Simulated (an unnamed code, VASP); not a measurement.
## Be53C27 (V_Be): VASP beside the unnamed code

One calculation is typed for both programs; each brings its own data sets. How far apart do they land? Of the first pair: The structure shown is the start of the unnamed-code relaxation below; VASP solves that cell, so the two are compared at the walk's first step.

Method: plane waves, with VASP 6.6.1 beside it; PBE0, in the unnamed code.

In doubt: the hybrid run may have settled on a false gap or state, so the values of those runs are not to be relied on.

## (1) The starting structure

The cell holds 80 atoms: 53 Be and 27 C. Its edges and angles: a = 9.134 Å, b = 9.134 Å, c = 9.134 Å, α = 60.0°, β = 60.0°, γ = 60.0°. It derives from Be2C (Be2C (Fm-3m)). Nearest the centre at fractional (0.417, 0.417, 0.417): C70 at 1.96 Å, C68 at 1.97 Å, Be21 at 1.97 Å, Be3 at 1.97 Å, C76 at 1.97 Å, C67 at 1.97 Å, Be19 at 1.97 Å, Be9 at 2.01 Å.

Coordinates:

```cif
data_structure
_symmetry_space_group_name_H-M 'P 1'
_symmetry_Int_Tables_number 1
_cell_length_a 9.1339
_cell_length_b 9.1339
_cell_length_c 9.1339
_cell_angle_alpha 60.000
_cell_angle_beta 60.000
_cell_angle_gamma 60.000
_cell_volume 538.84
loop_
_atom_site_label
_atom_site_type_symbol
_atom_site_fract_x
_atom_site_fract_y
_atom_site_fract_z
_atom_site_occupancy
Be1 Be 0.24920 0.25137 0.24858 1
Be2 Be 0.08431 0.08105 0.08353 1
Be3 Be 0.26399 0.26430 0.56869 1
Be4 Be 0.08423 0.08113 0.41680 1
Be5 Be 0.24912 0.25144 0.91660 1
Be6 Be 0.08725 0.08415 0.74713 1
Be7 Be 0.26112 0.57280 0.26050 1
Be8 Be 0.08438 0.41386 0.08376 1
Be9 Be 0.26112 0.57280 0.57125 1
Be10 Be 0.08771 0.41162 0.41564 1
Be11 Be 0.25067 0.58371 0.91567 1
Be12 Be 0.08771 0.41162 0.75070 1
Be13 Be 0.24920 0.91931 0.24858 1
Be14 Be 0.08740 0.74435 0.08663 1
Be15 Be 0.25075 0.91745 0.58209 1
Be16 Be 0.08763 0.74752 0.41526 1
Be17 Be 0.25075 0.91745 0.91544 1
Be18 Be 0.08740 0.74435 0.74729 1
Be19 Be 0.56931 0.26430 0.26337 1
Be20 Be 0.41750 0.08105 0.08353 1
Be21 Be 0.56931 0.26430 0.56869 1
Be22 Be 0.41595 0.08369 0.41533 1
Be23 Be 0.58255 0.25230 0.91544 1
Be24 Be 0.41595 0.08369 0.75070 1
Be25 Be 0.57187 0.57280 0.26050 1
Be26 Be 0.41634 0.41169 0.08701 1
Be27 Be 0.58278 0.58340 0.58216 1
Be28 Be 0.58278 0.58340 0.91737 1
Be29 Be 0.41634 0.41169 0.75062 1
Be30 Be 0.58278 0.91753 0.25005 1
Be31 Be 0.41587 0.74752 0.08701 1
Be32 Be 0.58278 0.91861 0.58216 1
Be33 Be 0.41595 0.74744 0.41533 1
Be34 Be 0.58278 0.91753 0.91536 1
Be35 Be 0.41889 0.74667 0.75008 1
Be36 Be 0.91722 0.25144 0.24850 1
Be37 Be 0.74775 0.08415 0.08663 1
Be38 Be 0.91613 0.25222 0.58185 1
Be39 Be 0.75139 0.08376 0.41526 1
Be40 Be 0.91613 0.25222 0.91551 1
Be41 Be 0.74775 0.08415 0.74713 1
Be42 Be 0.91629 0.58371 0.25005 1
Be43 Be 0.75139 0.41169 0.08701 1
Be44 Be 0.91807 0.58348 0.58209 1
Be45 Be 0.75139 0.41169 0.41557 1
Be46 Be 0.91629 0.58371 0.91567 1
Be47 Be 0.75070 0.41518 0.74992 1
Be48 Be 0.91613 0.91753 0.25005 1
Be49 Be 0.74799 0.74427 0.08671 1
Be50 Be 0.91613 0.91753 0.58201 1
Be51 Be 0.75070 0.74667 0.41827 1
Be52 Be 0.91629 0.91815 0.91567 1
Be53 Be 0.75070 0.74667 0.75008 1
C54 C 0.00054 0.99946 0.99977 1
C55 C 0.00070 0.99915 0.33296 1
C56 C 0.00046 0.99954 0.66593 1
C57 C 0.00085 0.33172 0.00023 1
C58 C 0.00085 0.33172 0.33296 1
C59 C 0.99992 0.33405 0.66585 1
C60 C 0.00077 0.66469 0.00015 1
C61 C 0.00039 0.66523 0.33389 1
C62 C 0.00031 0.66531 0.66624 1
C63 C 0.33358 0.99915 0.00008 1
C64 C 0.33358 0.99915 0.33296 1
C65 C 0.33467 0.99868 0.66616 1
C66 C 0.33358 0.33172 0.00023 1
C67 C 0.32917 0.32778 0.32855 1
C68 C 0.32909 0.32785 0.68025 1
C69 C 0.33451 0.66523 0.99977 1
C70 C 0.32925 0.67932 0.32863 1
C71 C 0.33443 0.66531 0.66624 1
C72 C 0.66662 0.99946 0.99977 1
C73 C 0.66693 0.99868 0.33389 1
C74 C 0.66693 0.99868 0.66616 1
C75 C 0.66655 0.33397 0.99923 1
C76 C 0.68087 0.32785 0.32847 1
C77 C 0.66655 0.33397 0.66593 1
C78 C 0.66686 0.66531 0.99969 1
C79 C 0.66686 0.66531 0.33381 1
C80 C 0.66701 0.66624 0.66624 1
```

## (2) the unnamed code: relaxation, PBE0

The unnamed code runs on its default PAW (the set named soft_2) files.

The two programs are compared at the cell with which this relaxation starts, whose forces are those of its first step.

File input.yaml:

```yaml
crystal:
  checkpoint: "../q0.relax_smeared.run"
  host: checkpoint
basis:
  ecutwfc: 420
  xc_grid: 2
hamiltonian:
  xc: pbe0
kpoints:
  mp_grid: { grid: [1, 1, 1] }
scf:
  occupations: { method: fermi_dirac, width: 0.01 }
  max_iter: 60
output:
  forces: true
  charged_corrections:
    epsilon: 6.97
    static_epsilon: 14.34
    defect_position: [0.416667, 0.416667, 0.416667]
relax:
  f_tol: 0.03
  max_steps: 40
  escape_saddle: false
checkpoint:
  read: "../q0.relax_smeared.run"
  write: "../q0.hrelax.run"
  compress: false
  write_wavefunctions: true
  write_every: 100000
```

Launch:

```console
$ dft run input.yaml --threads 32 --pin off --max-ram 131891MiB --backend cuda --events-out ev --progress --plain --runs-dir out
```

Numbers of over 12 decimals in the logs are rounded to 6 here.

What it wrote:

```text
Warning: the atoms were moved onto the symmetric positions of the space group found under crystal.symmetry.tolerance 1.0e-5 (fractional; no operation is sought that the atoms, as they stand in a round, miss by more than twice it, and no atom is moved by as much as it), and the run uses the moved positions. Before a round's move an operation carried an atom to 1.38e-4 Å from where it should land, the largest such dist
Warning: checkpoint.read: the run can stay near the saved state's solution: 62 site(s) moved relative to the saved geometry (max |Δs| = 5.729e-6 fractional); the SCF starts from the saved state under `checkpoint.density_extrapolation: transplant`, in force with no word given; its orbitals are not used off its sites. A run without `checkpoint.read` takes nothing of the state. A lower free energy from it at the same po
Warning: checkpoint.read: hamiltonian.xc differs: saved pbesol, current pbe0; the SCF iterates under this deck's functional from the saved state
crystal.checkpoint: the structure is that of <dir>, a `relax` run, at its step 11: its result, under pbesol at a charge of 0 e; 80 atoms read, 0 with a starting moment; this deck's functional is pbe0; crystal.structure_sha256 for this input is
Engine: dft, aarch64-unknown-linux-gnu
Pseudopotentials: kind: paw
Pseudopotential: Be, paw, valence charge 2, recommended cutoff 420 eV (normal), Be.paw
Pseudopotential: C, paw, valence charge 4, recommended cutoff 420 eV (normal), C.paw
Functional definition: PBE0
  parameter a = 0.25
  parameter kappa = 0.804
  parameter beta = 0.066725
  exchange = (1 - a)*pbe_x(kappa = kappa, mu = beta*pi^2/3) + a*exact_x
  correlation = pbe_c(beta = beta)
device memory: the entry about to start is reckoned to put 2.7 GiB on a device that reports 182.5 GiB free
GPU FFT provider: cuFFT
GPU libraries: cuBLAS 13.8.1, cuFFT 12.4.0, cuSOLVER 12.3.2
GPU matrix products: emulated (plane waves: as basis.precision tells), large ones in fixed point in workspaces of 1.00 GiB
Crystal: 80 atoms, lattice volume = 538.841 Å³
Basis set: ecut = 420 eV, 10489 PW (Γ), exchange–correlation on 128×128×128 points (8 copies of the dense FFT grid, shifted against one another)
Bands: 187, of which v1, the nominal top of the filled ones, is band 107 counted from 1 (106 counted from 0)
Symmetry: 2 space group operations
Space group: Cm (ITA 8), of the structure as read, at distance tolerance 8.1e-5 Å
k-points: 1
Non-local potential: Be, projectors of the file, l = 0: 2, l = 1: 2, l = 2: 1
Non-local potential: C, projectors of the file, l = 0: 2, l = 1: 2, l = 2: 1
PAW form: soft (Blöchl's): semilocal exchange-correlation on the pseudo side does not see the compensation charge
PAW frozen core: Be, regenerated for the run's functional, and the local potential with it (the file was generated under x = pbe(κ = 0.804, μ = 0.219515), c = pbe(β = 0.066725))
PAW frozen core: C, regenerated for the run's functional, and the local potential with it (the file was generated under x = pbe(κ = 0.804, μ = 0.219515), c = pbe(β = 0.066725))
PAW one-centre angular grid: Be, 110 points (default); XC on 64 Gauss nodes
PAW one-centre angular grid: C, 110 points (default); XC on 64 Gauss nodes
Initial density: read from a saved state, or passed on in memory by an earlier SCF of this step, an earlier step, the calling program or the single point that the run made first, carried with its atoms to this geometry
Initial wavefunctions: pseudopotential atomic-orbital guess
GPU buffer pool allocated for 262144 grid points (all kernels)
GPU transforms: local potential and band sums: pruned to the plane-wave sphere, on 64×64×64
Functional: x = pbe(κ = 0.804, μ = 0.219515), c = pbe(β = 0.066725), warm-up for x = 0.75 pbe(κ = 0.804, μ = 0.219515) + 0.25 exact, c = pbe(β = 0.066725)
iter 1 solved again at ethr=7.87e-5 eV; its pass at ethr=1.00e-1 eV (dr2=1.68e-1 eV) is discarded
SCF iter   1: F=—  HF=-11698.581354 eV  |Δ(HF+E_count)|=         —  Δρ=5.04e-3  dr2=1.67e-1  Hψ=1487
preconditioner: auto → none  [insulator: Δε(μ)=0.111 eV  Ē_g=13.063 eV  σ=0.010 eV  W_gap=0.99  n_scr=112 (ndim 8)  ℏωp=23.4 eV  f_vac=0.000  D(μ)=2.22/eV (n_scr^D=8)]
iter 2 solved again at ethr=1.55e-6 eV; its pass at ethr=7.79e-5 eV (dr2=3.32e-3 eV) is discarded
SCF iter   2: F=—  HF=-11698.530414 eV  |Δ(HF+E_count)|=   5.09e-2  Δρ=7.43e-4  dr2=3.41e-3  Hψ=901
SCF iter   3: F=—  HF=-11698.529879 eV  |Δ(HF+E_count)|=   5.35e-4  Δρ=2.78e-4  dr2=3.29e-4  Hψ=302
SCF iter   4: F=—  HF=-11698.529889 eV  |Δ(HF+E_count)|=   9.24e-6  Δρ=5.40e-5  dr2=5.21e-5  Hψ=303
SCF iter   5: F=—  HF=-11698.529877 eV  |Δ(HF+E_count)|=   1.12e-5  Δρ=1.92e-5  dr2=1.88e-6  Hψ=342
SCF iter   6: F=-11698.529877 eV  HF=-11698.529877 eV  |Δ(HF+E_count)|=   4.16e-7  Δρ=3.17e-6  dr2=5.72e-8  Hψ=362
SCF 1 converged in 6 iterations: F = -11698.529877 eV  dr2 = 5.72e-8
[...]
preconditioner: auto → none  [insulator: Δε(μ)=1.185 eV  Ē_g=15.680 eV  σ=0.010 eV  W_gap=1.00  n_scr=112 (ndim 8)  ℏωp=23.4 eV  f_vac=0.000  D(μ)=0.00/eV (n_scr^D=0)]
SCF iter   2: F=—  HF=-11711.955610 eV  |Δ(HF+E_count)|=   4.03e-2  Δρ=2.75e-3  dr2=1.98e-2  Hψ=429
SCF iter   3: F=—  HF=-11711.947872 eV  |Δ(HF+E_count)|=   7.74e-3  Δρ=4.39e-4  dr2=3.29e-3  Hψ=484
[...]
GPU libraries: cuBLAS 13.8.1, cuFFT 12.4.0, cuSOLVER 12.3.2
GPU matrix products: emulated (plane waves: as basis.precision tells), large ones in fixed point in workspaces of 1.00 GiB
GPU buffer pool allocated for 262144 grid points (all kernels)
GPU transforms: local potential and band sums: pruned to the plane-wave sphere, on 64×64×64
Exchange kernel: α = 0.2500, full range, Wigner–Seitz truncation, v(0) = 2295.5441 eV·Å³, q-mesh 1×1×1, nearest image of the exchange supercell L = 9.13 Å, pair-density grid 50×50×50, without the augmentation charges, whose exchange is taken in its separable form (the finest that the files' search goes to)
Frozen-core exchange: fock
[...]
SCF iter   1: F=—  HF=-11711.947385 eV  |Δ(HF+E_count)|=         —  Δρ=7.55e-5  dr2=4.06e-5  Hψ=983
preconditioner: auto → none  [insulator: Δε(μ)=1.206 eV  Ē_g=15.684 eV  σ=0.010 eV  W_gap=1.00  n_scr=112 (ndim 8)  ℏωp=23.4 eV  f_vac=0.000  D(μ)=0.00/eV (n_scr^D=0)]
SCF iter   2: F=—  HF=-11711.947373 eV  |Δ(HF+E_count)|=   1.22e-5  Δρ=2.79e-5  dr2=1.77e-5  Hψ=338
SCF iter   3: F=—  HF=-11711.947470 eV  |Δ(HF+E_count)|=   9.65e-5  Δρ=3.46e-5  dr2=1.73e-5  Hψ=443
SCF iter   4: F=—  HF=-11711.947467 eV  |Δ(HF+E_count)|=   2.42e-6  Δρ=2.06e-5  dr2=1.15e-5  Hψ=413
iter 5 solved again at ethr=7.74e-11 eV; its pass at ethr=2.34e-9 eV (dr2=1.66e-7 eV) is discarded
SCF iter   5: F=—  HF=-11711.947464 eV  |Δ(HF+E_count)|=   2.77e-6  Δρ=5.22e-6  dr2=4.46e-7  Hψ=629
SCF iter   6: F=—  HF=-11711.947466 eV  |Δ(HF+E_count)|=   1.29e-6  Δρ=5.39e-6  dr2=2.91e-7  Hψ=400
SCF iter   7: F=-11711.947466 eV  HF=-11711.947466 eV  |Δ(HF+E_count)|=   8.77e-8  Δρ=1.61e-6  dr2=3.99e-8  Hψ=352
SCF 4 converged in 7 iterations: F = -11711.947466 eV  dr2 = 3.99e-8
  Residual-converged pass: ⟨swp⟩=2.0  Hψ=294  notcnv=0  max |occ|·‖R‖ = 3.1e-6 eV (tolerance 6.7e-6 eV)  dr2=4.02e-8  dr2_onsite=3.02e-10  max |Δocc| = 0.0e0
hybrid outer 1: dexx = +1.041e-4 eV, tail = 6.88e-8 eV
GPU FFT provider: cuFFT
GPU libraries: cuBLAS 13.8.1, cuFFT 12.4.0, cuSOLVER 12.3.2
GPU matrix products: emulated (plane waves: as basis.precision tells), large ones in fixed point in workspaces of 1.00 GiB
GPU buffer pool allocated for 262144 grid points (all kernels)
GPU transforms: local potential and band sums: pruned to the plane-wave sphere, on 64×64×64
Exchange kernel: α = 0.2500, full range, Wigner–Seitz truncation, v(0) = 2295.5441 eV·Å³, q-mesh 1×1×1, nearest image of the exchange supercell L = 9.13 Å, pair-density grid 50×50×50, without the augmentation charges, whose exchange is taken in its separable form (the finest that the files' search goes to)
Frozen-core exchange: fock
SCF iter   1: F=—  HF=-11711.947465 eV  |Δ(HF+E_count)|=         —  Δρ=2.16e-6  dr2=2.04e-8  Hψ=638
SCF iter   2: F=-11711.947465 eV  HF=-11711.947465 eV  |Δ(HF+E_count)|=   4.81e-9  Δρ=9.39e-7  dr2=6.86e-9  Hψ=307
SCF 5 converged in 2 iterations: F = -11711.947465 eV  dr2 = 6.86e-9
  Residual-converged pass: ⟨swp⟩=2.0  Hψ=239  notcnv=0  max |occ|·‖R‖ = 5.7e-6 eV (tolerance 6.7e-6 eV)  dr2=6.92e-9  dr2_onsite=9.48e-11  max |Δocc| = 0.0e0
hybrid outer 2: dexx = +7.033e-9 eV, tail = 1.39e-8 eV, Δε = 1.50e-5 eV (about 1.47e-5 eV left of the loop's levels), ΔF = 1.48e-4 eV/Å (tail 1.48e-4)
the filled states extend beyond the cell (their overlap across the Brillouin zone is 0.024, against 0 in a metal and nearly 1 for localised states). With one k-point a hybrid's gap, moments and forces can then be wrong. Use a denser k-mesh, or a larger cell for a defect
relax step   2: F+E_penalty+E_count = -11711.94746534 eV  Δ(F+E_penalty+E_count) = -5.167e-4 eV  max|allowed force component| = 1.964e-2 eV/Å  Δτ_max = 0.0015 Å  (9 SCF iters, accepted)
hybrid SCF converged: 2 outer / 9 inner (+0 warm-up), last move |dexx| = 7.03e-9 eV, tail = 1.39e-8 eV
Stability not checked: this state was not tested for a lower state beside it, because the functional holds exact exchange (a hybrid, or Hartree-Fock), whose exchange loop this test does not read (fock_operator; see scf.lower_state_search)
Free energy (F): -11711.947465 eV
Frozen-core exchange: fock
Harris-Foulkes:  -11711.947465 eV  (|F-HF|=1.66e-9)
Internal energy: -11711.947465 eV  (E = F + TS)
E sigma→0 (E₀):  -11711.947465 eV
Fermi energy:    9.347875 eV
--- Per-component energies (eV) ---
  E_band       = 357.554698
  E_kinetic    = 3672.586613
  E_local      = -2396.651383  (includes V_loc(G=0)·N_el)
  E_nonlocal   = 923.799120
  E_hartree    = 765.553547
  E_xc         = -1865.905629
  E_vxc        = -2164.256240  (∫ρ·V_xc dr)
  E_exx        = -485.910409  (= α·E_x^exact, valence–valence)
  E_paw        = -5894.236512  (= ΣΔE_a)
  E_vpaw       = -237.209942  (= ΣTr[D̂ρ^β])
  E_aug_tail   = 0.000181  (compensation charges beyond the density's cutoff)
  E_ewald      = -6430.261773
  E_core_change = -0.921220  (= ΣΔE_core)
  E_smearing   = -0.000000  (= −TS)
  E_closure    = -0.000001  (closes the sum)
  Σ components = -11711.947465   (vs F -11711.947465, Δ=-1.82e-12)
--- Forces (eV/Å), atoms counted from 1 ---
  atom   1  Be     0.01200516    -0.00030640     0.01175107
  atom   2  Be    -0.00749831     0.00545019    -0.00717507
  atom   3  C      0.00248291     0.00371960     0.00191430
  atom   4  Be     0.00370449    -0.00368953     0.01936862
  atom   5  Be    -0.00541333     0.00725105    -0.00725105
  atom   6  C      0.00083921    -0.00108528    -0.00362993
  [... 74 more lines of this table ...]
  max |Σ_I F_I| component: 1.07e-6 eV/Å
--- Band table (eV) ---
  k-point 0: bands = ["-8.0039", "-6.2452", "-6.2059", "-6.2058", "-6.1921", "-6.0927", "-6.0927", "-6.0809", "-5.9337", "-5.5740", "-5.5740", "-5.5538", "-5.5534", "-5.5534", "-5.2274", "-4.0609", "-
  guard bands above this table: 17 of the run's 187 bands. The solve was not asked for them (output.publish_guard_bands: true or output.eigenvalues: true publishes all)
--- Relaxed structure (2 steps of the walk, 2 accepted, 0 SCFs on fresh bases) ---
  F+E_penalty+E_count = -11711.94746534 eV   max|allowed force component| = 1.964e-2 eV/Å
  atoms:
    - { symbol: Be, position: [0.249201, 0.251526, 0.248527] }
    - { symbol: Be, position: [0.084235, 0.081048, 0.083570] }
    - { symbol: C, position: [0.000475438, -0.000493829, -0.00019956] }
    - { symbol: Be, position: [0.264089, 0.264446, 0.568588] }
    - { symbol: Be, position: [0.084238, 0.081046, 0.416861] }
    - { symbol: C, position: [0.00073951, -0.000885512, 0.332930] }
  [... 74 more lines of this table ...]
```

Elapsed: 4.7 s, on 1 × NVIDIA GB200 with 32 threads of Arm Neoverse V2, shared host.

[end of part 1 of 2]

[Lines on the potential files, build, host, timing and source positions are cut from VASP's logs without a mark.]

[Logs are printed without paths, hosts, clocks, repeated set-up lines and the standing remarks that a program may print on its own settings, such as how far it seeks lower states.]

[Hosts, paths, dates, database ids (printed as entryN), source tags and the programs' standing remarks are cut or masked in the printed files.]

[VASP runs that did not converge can be left out without a line of their own.]
